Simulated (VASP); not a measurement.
# LiTi8O16 (a cell with a defect) in VASP: single point with r2SCAN

Aim: the single point of LiTi8O16 (a cell with a defect) with r2SCAN.

Program: VASP 6.6.1. These are calculated values, not measurements. Logs are shortened: lines on timing, memory, paths and dates and some standing lists are left out, and cuts for length are marked.

### Step 1. The cell of the first run

The cell holds a defect, 25 atoms: a = 6.500 Å, b = 6.500 Å, c = 7.486 Å, α = 115.73°, β = 115.73°, γ = 90.00°.

### Step 2. Single point, r2SCAN

POSCAR reads:

```
LiTi8O16
1.0
    4.5964476744     -4.5964476744      0.0000000000
   -4.5964476744     -4.5964476744      0.0000000000
    0.0000000000      4.5964476744     -5.9081091050
Ti O Li
8 16 1
Direct
    0.4849558623      0.0241210720     -0.0116802176
    0.2250043109      0.7582304397      0.4930829726
    0.0018076809      0.4668254841     -0.0116827565
    0.7665097915      0.2374916949      0.4930767100
    0.1568683187      0.1395643036      0.2612739495
    0.8667783432      0.8584743217      0.7560711762
    0.6028364965      0.6243602921      0.2612817354
    0.3877407772      0.4002308573      0.7560789621
    0.6235374035      0.9271309825      0.2474730872
    0.3767386008      0.6891509466      0.7561055357
    0.1315464465      0.4328236714      0.2532942391
    0.8744091362      0.1712752753      0.7429991427
    0.8029668528      1.0056940600      0.0025050316
    0.5511610941      0.7525938233      0.5063606556
    0.3027588373      0.4957111046     -0.0025062164
    0.0566251277      0.2526504202      0.4957560783
    0.4536284807      0.2564103104      0.5063630253
    0.1931617423      1.0044352004      0.9974969817
    0.9375581061      0.7457473726      0.4957662338
    0.6979638362      0.4994437910      1.0025029827
    0.6201742574      0.3231061525      0.2532917002
    0.3670151793      0.0743657041      0.7430064208
    0.1223784424      0.8229742564      0.2474783343
    0.8777791011      0.5695937152      0.7561018120
    0.8084332245      0.8105183129      1.1184097793
```

INCAR.step1 reads:

```
  PREC = Accurate
  ENCUT = 520
  ISMEAR = 0
  SIGMA = 0.02
  LREAL = Auto
  LASPH = T
  NELM = 60
  NBANDS = 116
  NELECT = 194.0
  GGA = PE
  ALGO = Normal
  EDIFF = 1E-4
  LWAVE = T
  LCHARG = F
```

INCAR.step2 reads:

```
  PREC = Accurate
  ENCUT = 520
  EDIFF = 1E-6
  ISMEAR = 0
  SIGMA = 0.02
  LREAL = Auto
  LASPH = T
  NELM = 60
  ALGO = Normal
  ISIF = 2
  LWAVE = F
  LCHARG = T
  METAGGA = R2SCAN
  LMIXTAU = T
  LELF = T
  LVHAR = T
  NBANDS = 116
  NELECT = 194.0
  ISTART = 1
```

KPOINTS reads:

```
regular mesh
0
Gamma
  2 2 2
```

Potentials or basis: VASP PAW PBE potentials, release 64 (Ti_sv, O, Li_sv).

Launch:

```
$ cat potpaw_PBE.64/Ti_sv/POTCAR potpaw_PBE.64/O/POTCAR potpaw_PBE.64/Li_sv/POTCAR > POTCAR
$ cp INCAR.step1 INCAR
$ mpirun -np 1 vasp_std > vasp.out
$ cp INCAR.step2 INCAR
$ mpirun -np 1 vasp_std > vasp.out
```

OUTCAR:

```text
PREC = Accurate
   ENCUT = 520
   EDIFF = 1E-6
   ISMEAR = 0
   LREAL = Auto
   LASPH = T
   NELM = 60
   ISIF = 2
   METAGGA = R2SCAN
   NELECT = 194.0
   ISTART = 1

 ion  position               nearest neighbor table
   1  0.485  0.024  0.988-  22 1.83  21 1.90  18 1.93  10 1.98  13 2.03   9 2.13  25 2.59
   2  0.225  0.758  0.493-  19 1.88  23 1.90  22 1.93  11 1.95  10 2.03  14 2.08
   3  0.002  0.467  0.988-  12 1.83  11 1.90  15 1.93  24 1.98  20 2.03  23 2.13  25 2.59
   4  0.767  0.237  0.493-  16 1.88   9 1.90  12 1.93  21 1.95  24 2.03  17 2.08
   5  0.157  0.140  0.261-  17 1.84  18 1.90  11 1.94  16 1.98  23 2.02  13 2.11  25 2.60
   6  0.867  0.858  0.756-  24 1.88  13 1.90  14 1.93  18 1.96  19 2.02  12 2.08
   7  0.603  0.624  0.261-  14 1.84  15 1.90  21 1.94  19 1.98   9 2.02  20 2.11  25 2.60
   8  0.388  0.400  0.756-  10 1.88  20 1.90  17 1.93  15 1.96  16 2.02  22 2.08
   9  0.624  0.927  0.247-  25 1.82   4 1.90   7 2.02   1 2.13
  10  0.377  0.689  0.756-   8 1.88   1 1.98   2 2.03
  11  0.132  0.433  0.253-   3 1.90   5 1.94   2 1.95
  12  0.874  0.171  0.743-   3 1.83   4 1.93   6 2.08
  13  0.803  0.006  0.003-  25 1.81   6 1.90   1 2.03   5 2.11
  14  0.551  0.753  0.506-   7 1.84   6 1.93   2 2.08
  15  0.303  0.496  0.997-   7 1.90   3 1.93   8 1.96
  16  0.057  0.253  0.496-   4 1.88   5 1.98   8 2.02
  17  0.454  0.256  0.506-   5 1.84   8 1.93   4 2.08
  18  0.193  0.004  0.997-   5 1.90   1 1.93   6 1.96
  19  0.938  0.746  0.496-   2 1.88   7 1.98   6 2.02
  20  0.698  0.499  0.003-  25 1.81   8 1.90   3 2.03   7 2.11
  21  0.620  0.323  0.253-   1 1.90   7 1.94   4 1.95
  22  0.367  0.074  0.743-   1 1.83   2 1.93   8 2.08
  23  0.122  0.823  0.247-  25 1.82   2 1.90   5 2.02   3 2.13
  24  0.878  0.570  0.756-   6 1.88   3 1.98   4 2.03
  25  0.808  0.811  0.118-  20 1.81  13 1.81  23 1.82   9 1.82   3 2.59   1 2.59   5 2.60   7 2.60

  LATTYP: Found a body centered tetragonal cell.
 ALAT       =     6.5003586399
 C/A-ratio  =     1.8177794280

  Lattice vectors:

 A1 = (   4.5964476744,   0.0000000000,   5.9081091050)
 A2 = (  -4.5964476744,   0.0000000000,   5.9081091050)
 A3 = (   0.0000000000,  -4.5964476744,  -5.9081091050)

Analysis of symmetry for initial positions (statically):
=====================================================================
 Subroutine PRICEL returns:
 Original cell was already a primitive cell.

 Routine SETGRP: Setting up the symmetry group for a
 body centered tetragonal supercell.

 Subroutine GETGRP returns: Found  1 space group operations
 (whereof  1 operations were pure point group operations)
 out of a pool of 16 trial point group operations.

The static configuration has the point symmetry C_1 .

[... 150 lines left out ...]
   TEBEG  =    0.0;   TEEND  =   0.0 temperature during run
   PSTRESS=    0.0 pullay stress
   NELECT =     194.0000    total number of electrons
   NUPDOWN=      -1.0000    fix difference up-down
   EMIN   =  10.00;   EMAX   =-10.00  energy-range for DOS
   EFERMI =   0.00;   METHOD = LEGACY
   ISMEAR =     0;   SIGMA  =   0.02  broadening in eV -4-tet -1-fermi 0-gaus
   EFERMI_NEDOS =   21; number of points for ismear=-14 and -15
   IALGO  =     38    algorithm
   IMIX   =      4    mixing-type and parameters
     AMIX     =   0.40;   BMIX     =  1.00
     AMIX_MAG =   1.60;   BMIX_MAG =  1.00
  volume/ion in A,a.u.               =       9.99        67.39
  Fermi-wavevector in a.u.,A,eV,Ry     =   1.505108  2.844242 30.821963  2.265350
  Thomas-Fermi vector in A             =   2.616000
   LORBIT       =      0    0 simple, 1 ext, 2 COOP (PROOUT), +10 PAW based schemes
   METAGGA = R2SCAN    functional components
   LHFCALC =     F    Hartree Fock is set to
   AEXX    =    0.0000 exact exchange contribution
   IVDW    =     0    specifies the selected vdW correction
   LEPSILON=     F    determine dielectric tensor
   LRPA    =     F    only Hartree local field effects (RPA)
 non-spin polarized calculation
 Gauss-broadening in eV      SIGMA  =   0.02
  energy-cutoff  :      520.00
  volume of cell :      249.65
 maximum number of plane-waves:      6754
   NGX = 25   NGY = 25   NGZ = 27

 number of electron     194.0000012 magnetization

 Free energy of the ion-electron system (eV)
  ---------------------------------------------------
  ext. energy  EPLUGINS =         0.00000000
  ---------------------------------------------------
  free energy    TOTEN  =      -289.80027751 eV

  energy without entropy =     -289.80027751  energy(sigma->0) =     -289.80027751

 E-fermi :   4.7772     XC(G=0): -12.2200

 val. band max:        4.6707290192   @ k =   0.0000   0.0000   0.0000
 cond. band min:       7.1013954402   @ k =   0.0000   0.0000   0.0000
 fundamental gap:      2.4306664209
 Fermi energy:         4.7771992606

 k-point     1 :       0.0000    0.0000    0.0000
  band No.  band energies     occupation
      1     -54.2895      2.00000
      2     -54.2744      2.00000
      3     -54.2730      2.00000
      4     -54.2684      2.00000
      5     -54.2427      2.00000
      6     -54.2337      2.00000
[... 885 lines left out ...]
    108       8.0805      0.00000
    109       8.1035      0.00000
 [bands above 109 left out]

------------------------ aborting loop because EDIFF is reached ----------------------------------------

  FORCE on cell =-STRESS in cart. coord.  units (eV):
  Direction    XX          YY          ZZ          XY          YZ          ZX
  --------------------------------------------------------------------------------------
  -------------------------------------------------------------------------------------
  Total       -2.0193395     -1.4816321     -1.6577120      0.2012079      0.0117787     -0.0005040
  in kB      -12.9597546     -9.5088461    -10.6388947      1.2913155      0.0755937     -0.0032348
  external PRESSURE =     -11.0358318 kB  Pullay stress =       0.0000000 kB

 VOLUME and BASIS-vectors are now :
 -----------------------------------------------------------------------------
  energy-cutoff  :      520.00
  volume of cell :      249.65
      direct lattice vectors                 reciprocal lattice vectors
     4.596447674 -4.596447674  0.000000000     0.108779657 -0.108779657 -0.084629446
    -4.596447674 -4.596447674  0.000000000    -0.108779657 -0.108779657 -0.084629446
     0.000000000  4.596447674 -5.908109105     0.000000000  0.000000000 -0.169258892

 POSITION                                       TOTAL-FORCE (eV/Angst)
 -----------------------------------------------------------------------------------
      2.11820      2.20281     -5.83910         0.074742      0.051986     -0.065265
     -2.45095     -2.25296     -2.91319         0.108826     -0.031334     -0.046464
     -2.13743      2.38870     -5.83909        -0.082488     -0.053843     -0.075944
      2.43160     -2.34844     -2.91315        -0.102193      0.043522     -0.047048
      0.07954     -0.16160     -1.54363        -0.054866      0.071992      0.067410
      0.03817     -4.45479     -4.46695        -0.041487     -0.116609      0.025648
[... 17 lines left out ...]
      1.41656     -3.17739     -4.46713         0.041000      0.044257      0.019394
     -0.00958     -6.89716     -0.69958         0.002758     -0.010790      0.021349
 -----------------------------------------------------------------------------------
    total drift:                               -0.001998     -0.013161      0.010380

  FREE ENERGIE OF THE ION-ELECTRON SYSTEM (eV)
  ---------------------------------------------------
  free  energy   TOTEN  =      -289.8002775111 eV

  energy  without entropy=     -289.8002775111  energy(sigma->0) =     -289.80027751
```

It took 11 min on 1 thread of Intel Xeon 6975P-C (Granite Rapids), shared host; peak memory 0.45 GiB.

Results:

* Free energy: -289.8003 eV
* Largest force: 0.141 eV/Å

Forces in eV/Å, atoms in the order of the input:
```
Ti   0.075  0.052 -0.065
Ti   0.109 -0.031 -0.046
Ti  -0.082 -0.054 -0.076
Ti  -0.102  0.044 -0.047
Ti  -0.055  0.072  0.067
Ti  -0.041 -0.117  0.026
Ti   0.053 -0.067  0.067
Ti   0.036  0.105  0.026
O   -0.011  0.030  0.034
O   -0.037 -0.041  0.020
O    0.021  0.014 -0.029
O    0.097  0.085  0.058
O   -0.039 -0.020 -0.032
O   -0.085  0.094 -0.054
O   -0.012  0.022  0.028
O    0.040 -0.036 -0.014
O    0.087 -0.092 -0.054
O    0.012 -0.023  0.033
O   -0.041  0.036 -0.014
O    0.040  0.020 -0.033
O   -0.025 -0.012 -0.026
O   -0.095 -0.084  0.057
O    0.014 -0.028  0.034
O    0.041  0.044  0.019
Li   0.003 -0.011  0.021
```

Caveat: the k points lie up to 0.55 Å⁻¹ apart; the cell carries a net charge on a neutralising background, which shifts energy and pressure; the cell is charged against a uniform background, so pressure and absolute levels hang on convention; the cutoff is under 1.25 times the usual one of these potentials, so pressure, stress and relaxed cells hold a basis-set (Pulay) error; the PAW data sets were made with another functional, which shifts forces and pressure a little.
